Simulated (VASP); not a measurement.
Here is a VASP 6.6.1 calculation.

Contents of INCAR:

```
SYSTEM = MnAlGe
PREC = Accurate ; ENCUT = 520
EDIFF = 1E-6 ; ISMEAR = 0
SIGMA = 0.1 ; LREAL = .False.
LASPH = .True. ; NELM = 150
ALGO = Normal ; ISIF = 2
LWAVE = .False. ; LCHARG = .True.
ISPIN = 2 ; MAGMOM = 1.94 1.94 0 0 0 0
LORBIT = 11 ; LMAXMIX = 4
GGA = PE ; LELF = .True.
LVHAR = .True. ; NBANDS = 43
```

KPOINTS

```
Automatic mesh
0
Gamma
  6 6 4
  0 0 0
```

POSCAR

```
MnAlGe
1.0
    3.8933590989      0.0000000000      0.0000000000
    0.0000000000      3.8933590989      0.0000000000
    0.0000000000      0.0000000000      5.9200654413
Mn Al Ge
2 2 2
Direct
    0.0000000000      0.0000000000      0.0000000000
    0.5000000000      0.5000000000      0.0000000000
    0.5000000000      0.0000000000      0.7060968417
    0.0000000000      0.5000000000      0.2939031583
    0.5000000000      0.0000000000      0.2772664588
    0.0000000000      0.5000000000      0.7227335412
```

Potentials or basis: VASP PAW PBE potentials, release 64 (Mn_pv, Al, Ge_d).

Run with:

```bash
$ cat potpaw_PBE.64/Mn_pv/POTCAR potpaw_PBE.64/Al/POTCAR potpaw_PBE.64/Ge_d/POTCAR > POTCAR
$ mpirun -np 1 vasp_std > vasp.out
```

(1) Estimate the largest force.

(2) Estimate the site moments.

(3) Predict the net moment.

(4) Predict the pressure.

Answers

(1) 0.014 eV/Å.

(2) Mn +1.97; Al -0.02; Ge -0.07 μB.

(3) 3.83 μB per cell.

(4) -0.5 GPa.

Timing: the PBE single point behind this (6 atoms in its input) needed 2.1 min of wall time on one MPI rank of AMD EPYC 9R45 (Zen 5). The host was shared with other jobs, which can slow a run.
